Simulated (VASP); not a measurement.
## YSi: energy above the lowest point against volume scale, fitted and tested on a withheld row

System: YSi, 2 Y and 2 Si in the cell, space group Cmcm. From the study “YSi with PBEsol: from relaxation to properties”.

Method: PBEsol; plane waves and PAW (Y_sv, Si) (VASP 6.6.1). Settings shared by all rows: PAW datasets (Y_sv, Si), PAW release PBE 64, 7×7×7 k-mesh, ENCUT 400 eV, ISMEAR 0, SIGMA 0.05 eV. The k-sampling is coarse for a metal, so the Fermi level, pressures and the shape of the cell carry errors. No search among competing phases was made, and a listed structure need not be the one stable at ambient conditions. All values are for a static lattice at zero temperature.

Computed values, one withheld:

```csv
volume scale,energy above the lowest point (meV/atom)
0.94,25.62
0.96,11.06
0.98,?
1,0.00
1.02,2.34
1.04,9.26
1.06,20.31
```

Q: Choose a law, fit it, and give the withheld energy above the lowest point (volume scale = 0.98).

**Law.** Energy against volume follows the Birch–Murnaghan form, which is a polynomial in the Eulerian strain: third order, a cubic in t = (V/1)^(−2/3) − 1. In symbols, E = c0 + c1 t + c2 t² + c3 t³, with energy above the lowest point in meV/atom.

**Fit.** Least squares on 6 rows gives c0 = -0.0010742, c1 = 7.8416, c2 = 14227.2 and c3 = 787.774.

```csv
volume scale,t,computed,fit,computed − fit
0.94,0.042113,25.62,25.620,0.000
0.96,0.027588,11.06,11.060,0.000
1,0,0.00,-0.001,0.001
1.02,-0.013115,2.34,2.341,-0.001
1.04,-0.025808,9.26,9.259,0.001
1.06,-0.038101,20.31,20.310,0.000
```

The slope vanishes at t = -2.76e-4, so the minimum lies at V = 1 × (1 + t)^(−3/2) = 1.

Shape and fractional positions are held, so this modulus can lie above that of a cell free to relax.

**Prediction.** At volume scale = 0.98, t = 0.01356, so the law predicts 2.723 meV/atom. The computed value is 2.73 meV/atom, within one unit of its last digit of the prediction. The row lies between fitted rows, so this is an interpolation. The miss is of the size of the rounding of the printed values.

Measured cost of this study's runs, whether or not they are used above (VASP, SCF, PBEsol, YSi, 4 atoms, k-mesh 7×7×7, cutoff 400 eV): 7 runs, 33 to 41 s each, on 4 MPI ranks of AMD EPYC 7R43 (Zen 3), shared host.

[Lines on the potential files, build, host, timing and source positions are cut from VASP's logs without a mark.]

[Logs are printed without paths, hosts, clocks, repeated set-up lines and the standing remarks that a program may print on its own settings, such as how far it seeks lower states.]

[Hosts, paths, dates, database ids (printed as entryN), source tags and the programs' standing remarks are cut or masked in the printed files.]

[A measured line is paired with the nearest computed mode of its activity, which favours agreement.]

[In band tables of VASP the shares of atoms and orbitals are scaled to a sum of 1 inside the atoms' spheres.]
